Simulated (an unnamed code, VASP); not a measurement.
# Cross-check of P2O5 (Pnma) between VASP and the unnamed code, part 3 of 3

Aim: how closely do two programs agree when they are given the same cell, functional and k mesh? Of the first pair: The structure shown is the start of the unnamed-code relaxation below; VASP solves that cell, so the two are compared at the walk's first step.

VASP 6.6.1 and the unnamed code.

So far. Step 3 (VASP: single point, PBEsol, start cell, pair 1): The run ends at a pressure of 4.87 GPa, with forces up to 0.86 eV/Å.

**6. VASP: single point, PBEsol, relaxed cell, pair 2**

Level of this step: PBEsol; plane waves and PAW (P, O) (VASP).

The same cell, functional, mesh and smearing now go to VASP, with its own data sets.

INCAR reads:

```
SYSTEM = P2O5
PREC = Accurate
ENCUT = 600
EDIFF = 1E-06
NELM = 120
ISMEAR = -1
SIGMA = 0.01
LREAL = .FALSE.
ALGO = Normal
GGA = PS
NBANDS = 100
LORBIT = 11
LWAVE = .FALSE.
LCHARG = .FALSE.
ISIF = 2
LASPH = .TRUE.
GGA_COMPAT = .FALSE.
EFERMI = MIDGAP
KPAR = 4
```

POSCAR reads:

```
P2O5
1.0
    9.3654797787      0.0000000000      0.0000000000
    0.0000000000      4.9124690338      0.0000000000
    0.0000000000      0.0000000000      7.2784619417
P O
8 20
Direct
    0.2449779075      0.2500000000      0.7145748691
    0.7550220925      0.7500000000      0.2854251309
    0.2550220925      0.7500000000      0.2145748691
    0.7449779075      0.2500000000      0.7854251309
    0.3996612099      0.2500000000      0.3526423898
    0.6003387901      0.7500000000      0.6473576102
    0.1003387901      0.7500000000      0.8526423898
    0.8996612099      0.2500000000      0.1473576102
    0.2749829658      0.2500000000      0.4991999866
    0.7250170342      0.7500000000      0.5008000134
    0.2250170342      0.7500000000      0.9991999866
    0.7749829658      0.2500000000      0.0008000134
    0.3641459813      0.2500000000      0.8420802941
    0.6358540187      0.7500000000      0.1579197059
    0.1358540187      0.7500000000      0.3420802941
    0.8641459813      0.2500000000      0.6579197059
    0.5483694870      0.2500000000      0.4137165001
    0.4516305130      0.7500000000      0.5862834999
    0.9516305130      0.7500000000      0.9137165001
    0.0483694870      0.2500000000      0.0862834999
    0.1387985381      0.9982642228      0.7230856288
    0.8612014619      0.4982642228      0.2769143712
    0.3612014619      0.0017357772      0.2230856288
    0.6387985381      0.5017357772      0.7769143712
    0.8612014619      0.0017357772      0.2769143712
    0.1387985381      0.5017357772      0.7230856288
    0.6387985381      0.9982642228      0.7769143712
    0.3612014619      0.4982642228      0.2230856288
```

KPOINTS reads:

```
Automatic mesh
0
Gamma
3 6 4
0 0 0
```

The projector-augmented-wave data sets are P and O (PBE family, release 64).

Run with:

```sh
mpirun -np 4 vasp_std
```

The log of the run:

```text
[banner, memory and clock lines left out]
running    4 mpi-ranks, on    1 nodes
[...]
[... a notice as in an earlier step ...]

 [... a notice as in an earlier step ...]

 LDA part: xc-table for (Slater+PW92), standard interpolation
 POSCAR, INCAR and KPOINTS ok, starting setup
[...]
entering main loop
       N       E                     dE             d eps       ncg     rms          rms(c)
DAV:   1     0.116005559456E+04    0.11601E+04   -0.94225E+04  4800   0.169E+03
DAV:   2    -0.151215658584E+03   -0.13113E+04   -0.12781E+04  5876   0.368E+02
DAV:   3    -0.231119471949E+03   -0.79904E+02   -0.79369E+02  5712   0.960E+01
DAV:   4    -0.232550549482E+03   -0.14311E+01   -0.14236E+01  6048   0.133E+01
[...]
DAV:  13    -0.206522764221E+03   -0.32649E-04   -0.29498E-05  5792   0.228E-02    0.279E-02
DAV:  14    -0.206522767030E+03   -0.28089E-05   -0.12076E-05  5624   0.162E-02    0.713E-03
DAV:  15    -0.206522766971E+03    0.58884E-07   -0.18238E-06  3760   0.606E-03
   1 F= -.20652277E+03 E0= -.20652277E+03  d E =0.000000E+00
```

Hardware: 4 MPI ranks of Intel Xeon Platinum 8488C (Sapphire Rapids), shared host.

Parts of OUTCAR (step 6):

```text
  Total       -1.0425854     -1.5515453     -1.5380372      0.0000000      0.0000000      0.0000000
  in kB       -4.9883020     -7.4234464     -7.3588163      0.0000000      0.0000000      0.0000000
  external PRESSURE =      -6.5901882 kB  Pullay stress =       0.0000000 kB

 POSITION                                       TOTAL-FORCE (eV/Angst)
 -----------------------------------------------------------------------------------
      2.29434      1.22812      5.20101        -0.101166     -0.000000     -0.092677
      7.07114      3.68435      2.07746         0.101166     -0.000000      0.092677
      2.38840      3.68435      1.56178         0.101166     -0.000000     -0.092677
      6.97708      1.22812      5.71669        -0.101166     -0.000000      0.092677
      3.74302      1.22812      2.56669        -0.060636     -0.000000     -0.091508
      5.62246      3.68435      4.71177         0.060636     -0.000000      0.091508
      0.93972      3.68435      6.20593         0.060636     -0.000000     -0.091508
      8.42576      1.22812      1.07254        -0.060636     -0.000000      0.091508
      2.57535      1.22812      3.63341         0.058549     -0.000000      0.021045
      6.79013      3.68435      3.64505        -0.058549     -0.000000     -0.021045
      2.10739      3.68435      7.27264        -0.058549     -0.000000      0.021045
      7.25809      1.22812      0.00582         0.058549     -0.000000     -0.021045
      3.41040      1.22812      6.12905         0.029637     -0.000000      0.021856
      5.95508      3.68435      1.14941        -0.029637     -0.000000     -0.021856
[...]
-----------------------------------------------------------------------------------
    total drift:                                0.000000      0.000000      0.000000

  FREE ENERGIE OF THE ION-ELECTRON SYSTEM (eV)
  ---------------------------------------------------
  free  energy   TOTEN  =      -206.5227669715 eV

  energy  without entropy=     -206.5227669715  energy(sigma->0) =     -206.52276697

[... 1 part as in an earlier step ...]

[... 2 further parts left out ...]
[key lines of the parts left out:]
E-fermi :   3.7774
```

The run ends at a pressure of -0.66 GPa, with forces up to 0.14 eV/Å.

**7. Differences**

What differs besides the data sets and the points named for the pairs above, as far as they apply: the cutoff is 420 eV in the unnamed code and 600 eV in VASP; the unnamed code's pressure holds a Pulay correction, VASP's none. Total energies have different zeros and are not compared.

Compared:

```tsv
quantity	unnamed code	VASP	difference
pressure (GPa)	0.01	-0.66	+0.67
gap on the k mesh (eV)	5.108	5.059	+0.049
```

Forces on 7 of the 28 atoms, those with the largest forces and the largest differences (eV/Å; atoms numbered as in POSCAR):

```tsv
atom	unnamed code x, y, z	VASP x, y, z
P1	0.009, 0.000, 0.007	-0.101, 0.000, -0.093
P2	-0.009, 0.000, -0.007	0.101, 0.000, 0.093
P3	-0.009, 0.000, 0.007	0.101, 0.000, -0.093
P4	0.009, 0.000, -0.007	-0.101, 0.000, 0.093
P5	-0.004, 0.000, -0.001	-0.061, 0.000, -0.092
P6	0.004, 0.000, 0.001	0.061, 0.000, 0.092
P7	0.004, 0.000, -0.001	0.061, 0.000, -0.092
```

The forces differ by 50 meV/Å r.m.s., where the r.m.s. force is 0.003 eV/Å in the unnamed code and 0.049 eV/Å in VASP: the atoms lie near their places of rest in the unnamed code, so a percentage would say little (all taken over all components). A gap on the mesh is an upper bound, since the band edges may lie between its points.

**8. Summary of results**

| Item | Value |
| --- | --- |
| r.m.s. force difference (single point, PBEsol, start cell, pair 1) | 16 % of the r.m.s. force |
| r.m.s. force difference (single point, PBEsol, relaxed cell, pair 2) | 50 meV/Å |
| difference in pressure (single point, PBEsol, relaxed cell, pair 2) | 0.67 GPa |
| difference in gap on the k mesh (single point, PBEsol, relaxed cell, pair 2) | 0.049 eV |

The r.m.s. force difference is 16 % of the r.m.s. force (single point, PBEsol, start cell, pair 1), beyond the 3 % picked in this series as the mark of a large difference. What causes the difference of the single point, PBEsol, start cell, pair 1 pair stays open here. What causes the difference of the single point, PBEsol, relaxed cell, pair 2 pair stays open here. How closely two codes agree says nothing of how well the functional describes the real material.

[Lines on the potential files, build, host, timing and source positions are cut from VASP's logs without a mark.]

[Logs are printed without paths, hosts, clocks, repeated set-up lines and the standing remarks that a program may print on its own settings, such as how far it seeks lower states.]

[Hosts, paths, dates, database ids (printed as entryN), source tags and the programs' standing remarks are cut or masked in the printed files.]

[VASP runs that did not converge can be left out without a line of their own.]
